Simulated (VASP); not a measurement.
# TbHg (Pm-3m) in VASP: electric field gradients with PBE

Aim: the electric field gradients of TbHg with PBE.

All numbers are computed with VASP 6.6.1; they aren't measurements. Logs are shortened: lines on timing, memory, paths and dates and some standing lists are left out, and cuts for length are marked.

**1. The crystal as given**

Symmetry: Pm-3m, No. 221, cubic system. The conventional cell has a = 3.690 Å, b = 3.690 Å, c = 3.690 Å, α = 90.00°, β = 90.00°, γ = 90.00°. Tb (site symmetry m-3m) is surrounded by 8 Hg at 3.20 Å. Hg (site symmetry m-3m) is surrounded by 8 Tb at 3.20 Å.

**2. Electric field gradients, PBE, collinear spin, typed start**

Input file INCAR:

```
SYSTEM = TbHg
PREC = Accurate
ENCUT = 520
EDIFF = 1E-8
ISMEAR = -1
SIGMA = 0.08
LREAL = .FALSE.
LASPH = .TRUE.
NELM = 150
ALGO = Normal
ISIF = 2
LWAVE = .FALSE.
LCHARG = .FALSE.
ISPIN = 2
MAGMOM = 6 0
LORBIT = 11
LMAXMIX = 6
GGA = PE
LEFG = .TRUE.
NBANDS = 26
```

Input file KPOINTS:

```
regular mesh
0
G
  11 11 11
  0 0 0
```

Input file POSCAR:

```
TbHg
1.0
    3.6900000000      0.0000000000      0.0000000000
    0.0000000000      3.6900000000      0.0000000000
    0.0000000000      0.0000000000      3.6900000000
Tb Hg
1 1
Direct
    0.5000000000      0.5000000000      0.5000000000
    0.0000000000      0.0000000000      0.0000000000
```

Potentials or basis: VASP PAW PBE potentials, release 64 (Tb, Hg).

Launch:

```bash
$ cat potpaw_PBE.64/Tb/POTCAR potpaw_PBE.64/Hg/POTCAR > POTCAR
$ mpirun -np 1 vasp_std > vasp.out
```

OUTCAR:

```text
SYSTEM = TbHg
   PREC = Accurate
   ENCUT = 520
   EDIFF = 1E-8
   ISMEAR = -1
   LREAL = .FALSE.
   LASPH = .TRUE.
   NELM = 150
   ISIF = 2
   ISPIN = 2
   LORBIT = 11
   GGA = PE

 ion  position               nearest neighbor table
   1  0.500  0.500  0.500-   2 3.20   2 3.20   2 3.20   2 3.20   2 3.20   2 3.20   2 3.20   2 3.20

   2  0.000  0.000  0.000-   1 3.20   1 3.20   1 3.20   1 3.20   1 3.20   1 3.20   1 3.20   1 3.20

  LATTYP: Found a simple cubic cell.
 ALAT       =     3.6900000000

  Lattice vectors:

 A1 = (   3.6900000000,   0.0000000000,   0.0000000000)
 A2 = (   0.0000000000,   3.6900000000,   0.0000000000)
 A3 = (   0.0000000000,   0.0000000000,   3.6900000000)

Analysis of symmetry for initial positions (statically):
=====================================================================
 Subroutine PRICEL returns:
 Original cell was already a primitive cell.

 Routine SETGRP: Setting up the symmetry group for a
 simple cubic supercell.

 Subroutine GETGRP returns: Found 48 space group operations
 (whereof 48 operations were pure point group operations)
 out of a pool of 48 trial point group operations.

The static configuration has the point symmetry O_h .

Analysis of symmetry for dynamics (positions and initial velocities):
=====================================================================
 Subroutine PRICEL returns:
 Original cell was already a primitive cell.

 Routine SETGRP: Setting up the symmetry group for a
 simple cubic supercell.

 Subroutine GETGRP returns: Found 48 space group operations
 (whereof 48 operations were pure point group operations)
 out of a pool of 48 trial point group operations.

The dynamic configuration has the point symmetry O_h .

Analysis of structural, dynamic, and magnetic symmetry:
=====================================================================
 Subroutine PRICEL returns:
 Original cell was already a primitive cell.

 Routine SETGRP: Setting up the symmetry group for a
 simple cubic supercell.

 Subroutine GETGRP returns: Found 48 space group operations
 (whereof 48 operations were pure point group operations)
 out of a pool of 48 trial point group operations.

The overall configuration has the point symmetry O_h .

 Subroutine INISYM returns: Found 48 space group operations
 (whereof 48 operations are pure point group operations),
 and found     1 'primitive' translations

----------------------------------------------------------------------------------------

                                     Primitive cell

  volume of cell :      50.2434

  direct lattice vectors                    reciprocal lattice vectors
     3.690000000  0.000000000  0.000000000     0.271002710  0.000000000  0.000000000
     0.000000000  3.690000000  0.000000000     0.000000000  0.271002710  0.000000000
     0.000000000  0.000000000  3.690000000     0.000000000  0.000000000  0.271002710

  length of vectors
     3.690000000  3.690000000  3.690000000     0.271002710  0.271002710  0.271002710

  position of ions in fractional coordinates (direct lattice)
     0.500000000  0.500000000  0.500000000
     0.000000000  0.000000000  0.000000000

  ion indices of the primitive-cell ions
   primitive index   ion index
                 1           1
                 2           2

----------------------------------------------------------------------------------------

 KPOINTS: regular mesh

Automatic generation of k-mesh.
 Grid dimensions read from file:
 generate k-points for:   11   11   11

 Generating k-lattice:

  Cartesian coordinates                     Fractional coordinates (reciprocal lattice)
     0.024636610  0.000000000  0.000000000     0.090909091  0.000000000  0.000000000
[... 61 lines left out ...]
   EDIFFG = 0.1E-06   stopping-criterion for IOM
   NSW    =      0    number of steps for IOM
   IBRION =     -1    ionic relax: 0-MD 1-quasi-New 2-CG
   NFREE  =      0    steps in history (QN), initial steepest desc. (CG)
   ISIF   =      2    stress and relaxation
   ISYM   =      2    0-nonsym 1-usesym 2-fastsym
   POTIM  = 0.5000    time-step for ionic-motion
   TEBEG  =    0.0;   TEEND  =   0.0 temperature during run
   PSTRESS=    0.0 pullay stress
   NELECT =      31.0000    total number of electrons
   NUPDOWN=      -1.0000    fix difference up-down
   EMIN   =  10.00;   EMAX   =-10.00  energy-range for DOS
   EFERMI =   0.00;   METHOD = LEGACY
   ISMEAR =    -1;   SIGMA  =   0.08  broadening in eV -4-tet -1-fermi 0-gaus
   EFERMI_NEDOS =   21; number of points for ismear=-14 and -15
   IALGO  =     38    algorithm
   IMIX   =      4    mixing-type and parameters
     AMIX     =   0.40;   BMIX     =  1.00
     AMIX_MAG =   1.60;   BMIX_MAG =  1.00
  volume/ion in A,a.u.               =      25.12       169.53
  Fermi-wavevector in a.u.,A,eV,Ry     =   1.393699  2.633709 26.427919  1.942397
  Thomas-Fermi vector in A             =   2.517320
   LORBIT       =     11    0 simple, 1 ext, 2 COOP (PROOUT), +10 PAW based schemes
   GGA     = PE    functional components
   LHFCALC =     F    Hartree Fock is set to
   AEXX    =    0.0000 exact exchange contribution
   IVDW    =     0    specifies the selected vdW correction
   LEPSILON=     F    determine dielectric tensor
   LRPA    =     F    only Hartree local field effects (RPA)
 spin polarized calculation
  energy-cutoff  :      520.00
  volume of cell :       50.24
 maximum number of plane-waves:      1368
 NGX is ok and might be reduce to    28
   NGX = 13   NGY = 13   NGZ = 13

 number of electron      31.0000012 magnetization       5.9113267

 Free energy of the ion-electron system (eV)
  ---------------------------------------------------
  ext. energy  EPLUGINS =         0.00000000
  ---------------------------------------------------
  free energy    TOTEN  =       -10.78643554 eV

  energy without entropy =      -10.64353245  energy(sigma->0) =      -10.71498399

 E-fermi :   3.7911     XC(G=0): -10.9241

 val. band max:        3.7910370940   @ k =   0.4545   0.3636   0.0000
 cond. band min:       3.7917640466   @ k =   0.1818   0.0909   0.0000
 fundamental gap:      0.0007269526
 Fermi energy:         3.7910586512

 spin component 1

 k-point     1 :       0.0000    0.0000    0.0000
  band No.  band energies     occupation
      1     -42.4835      1.00000
      2     -19.0268      1.00000
      3     -19.0268      1.00000
      4     -19.0268      1.00000
      5      -4.2701      1.00000
      6      -4.0428      1.00000
[... 685 lines left out ...]
     25      11.8493      0.00000
     26      14.3077      0.00000

 [... further k-points ...]

 spin component 2

 k-point     1 :       0.0000    0.0000    0.0000
  band No.  band energies     occupation
      1     -39.9176      1.00000
      2     -17.1625      1.00000
      3     -17.1625      1.00000
      4     -17.1625      1.00000
      5      -4.0901      1.00000
      6      -4.0196      1.00000
[... 685 lines left out ...]
     25      12.3882      0.00000
     26      14.6082      0.00000

 [... further k-points ...]

------------------------ aborting loop because EDIFF is reached ----------------------------------------

  FORCE on cell =-STRESS in cart. coord.  units (eV):
  Direction    XX          YY          ZZ          XY          YZ          ZX
  --------------------------------------------------------------------------------------
  -------------------------------------------------------------------------------------
  Total        1.3313095      1.3313095      1.3313095     -0.0000000      0.0000000     -0.0000000
  in kB       42.4532078     42.4532078     42.4532078     -0.0000000      0.0000000     -0.0000000
  external PRESSURE =      42.4532078 kB  Pullay stress =       0.0000000 kB

 VOLUME and BASIS-vectors are now :
 -----------------------------------------------------------------------------
  energy-cutoff  :      520.00
  volume of cell :       50.24
      direct lattice vectors                 reciprocal lattice vectors
     3.690000000  0.000000000  0.000000000     0.271002710  0.000000000  0.000000000
     0.000000000  3.690000000  0.000000000     0.000000000  0.271002710  0.000000000
     0.000000000  0.000000000  3.690000000     0.000000000  0.000000000  0.271002710

 POSITION                                       TOTAL-FORCE (eV/Angst)
 -----------------------------------------------------------------------------------
      1.84500      1.84500      1.84500         0.000000      0.000000      0.000000
      0.00000      0.00000      0.00000         0.000000      0.000000      0.000000
 -----------------------------------------------------------------------------------
    total drift:                                0.000000      0.000000      0.000000

  FREE ENERGIE OF THE ION-ELECTRON SYSTEM (eV)
  ---------------------------------------------------
  free  energy   TOTEN  =       -10.7864355392 eV

  energy  without entropy=      -10.6435324473  energy(sigma->0) =      -10.71498399

 Electric field gradients (V/A^2)
---------------------------------------------------------------------
 ion       V_xx      V_yy      V_zz      V_xy      V_xz      V_yz
---------------------------------------------------------------------
   1       0.000     0.000    -0.000    -0.000    -0.000    -0.000
   2       0.000     0.000    -0.000     0.000    -0.000     0.000
---------------------------------------------------------------------

 Electric field gradients after diagonalization (V/A^2)
 (convention: |V_zz| > |V_xx| > |V_yy|)
----------------------------------------------------------------------
 ion       V_xx      V_yy      V_zz     asymmetry (V_yy - V_xx)/ V_zz
----------------------------------------------------------------------
   1       0.000    -0.000     0.000      -0.488
   2      -0.000     0.000     0.000       1.404
----------------------------------------------------------------------

           NMR quadrupolar parameters

 Cq : quadrupolar parameter    Cq=e*Q*V_zz/h
 eta: asymmetry parameters     (V_yy - V_xx)/ V_zz
 Q  : nuclear electric quadrupole moment in mb (millibarn)
----------------------------------------------------------------------
 ion       Cq(MHz)       eta       Q (mb)
----------------------------------------------------------------------
   1       0.000      -0.488       1.000
   2       0.000       1.404       1.000
----------------------------------------------------------------------

 total charge

# of ion       s       p       d       f       tot
--------------------------------------------------
    1        2.056   5.639   0.435   8.180  16.310
    2        0.906   0.486   9.218   0.000  10.610
--------------------------------------------------
tot          2.962   6.126   9.653   8.180  26.920

 magnetization (x)

# of ion       s       p       d       f       tot
--------------------------------------------------
    1       -0.001  -0.047   0.084   5.617   5.654
    2       -0.014   0.004   0.006   0.000  -0.003
--------------------------------------------------
tot         -0.014  -0.042   0.090   5.617   5.651
```

Wall time 3.3 min (1 thread of AMD EPYC 9R45 (Zen 5), shared host); peak memory 0.25 GiB.

What came out:

- Free energy: -10.7864 eV
- Pressure: 4.2 GPa
- Band gap on the k mesh: none (metal or under the smearing width)
- Net moment: 5.91 μB per cell
- Site moments: Tb +5.65; Hg -0.00 μB
- Valence electrons inside the program's atomic spheres: Tb 16.31; Hg 10.61

Electric field gradients, principal values (V/Å²):
```csv
atom,Vxx,Vyy,Vzz
1 Tb,0.000,0.000,0.000
2 Hg,0.000,0.000,0.000
```

Caveat: the magnetic or orbital state may not be the lowest; without U or exact exchange the f levels are misplaced, which can shift volumes.
